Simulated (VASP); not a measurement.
Write the native input for VASP 6.6.1 that does the following.

| Quantity | Value |
| --- | --- |
| Task | single point |
| Functional | PBEsol |
| Potentials or basis | VASP PAW PBE potentials, release 64 (Mg, Ag, F) |
| Cutoff | 520 eV |
| k mesh | 8 × 8 × 8 |
| Occupations | gaussian, width 0.05 eV |
| Spin | no spin polarisation |
| Dipole correction | no |
| Further INCAR settings | ALGO = Fast; EDIFF = 1e-06; NBANDS = 25 |

The structure of MgAgF3 lies in POSCAR:

```
MgAgF3
1.0
    4.0383817161     -0.4321515490     -0.4321515490
   -0.4321515490      4.0383817161     -0.4321515490
   -0.4321515490     -0.4321515490      4.0383817161
Mg Ag F
1 1 3
Direct
    0.0000000000      0.0000000000      0.0000000000
    0.5000000000      0.5000000000      0.5000000000
    0.5000000000      0.0000000000      0.0000000000
    0.0000000000      0.5000000000      0.0000000000
    0.0000000000      0.0000000000      0.5000000000
```

The cell comes from a database or a generator and needn't be the stable form of this composition.

The input as run:

INCAR

```
SYSTEM = MgAgF3
PREC     = Accurate       ! precision mode
ENCUT    = 520            ! plane-wave cutoff, eV
EDIFF    = 1E-6           ! SCF threshold, eV
ISMEAR   = 0              ! smearing method
SIGMA    = 0.05           ! smearing width, eV
LREAL    = .FALSE.        ! projectors in reciprocal space
LASPH    = .TRUE.         ! aspherical terms in the spheres
NELM     = 60             ! most SCF steps
ALGO     = Fast           ! electronic algorithm
ISIF     = 2              ! what is computed and relaxed
LWAVE    = .FALSE.        ! write WAVECAR
LCHARG   = .FALSE.        ! write CHGCAR
GGA      = PS             ! functional
NBANDS   = 25             ! bands
```

KPOINTS

```
Automatic mesh
0
G
  8 8 8
  0 0 0
```

Potentials or basis: VASP PAW PBE potentials, release 64 (Mg, Ag, F).

Run with:

```bash
$ cat potpaw_PBE.64/Mg/POTCAR potpaw_PBE.64/Ag/POTCAR potpaw_PBE.64/F/POTCAR > POTCAR
$ mpirun -np 1 vasp_std > vasp.out
```

It gave:

The pressure is -3.5 GPa and the band gap on the k mesh is 1.34 eV, indirect (least direct gap 2.48 eV).

Caveat: the PAW data sets were made with another functional, which shifts forces and pressure a little.

It took 47 s on 1 thread of Intel(R) Xeon(R) Platinum 8559C (Emerald Rapids), with other jobs on the host, peak memory 0.23 GiB.
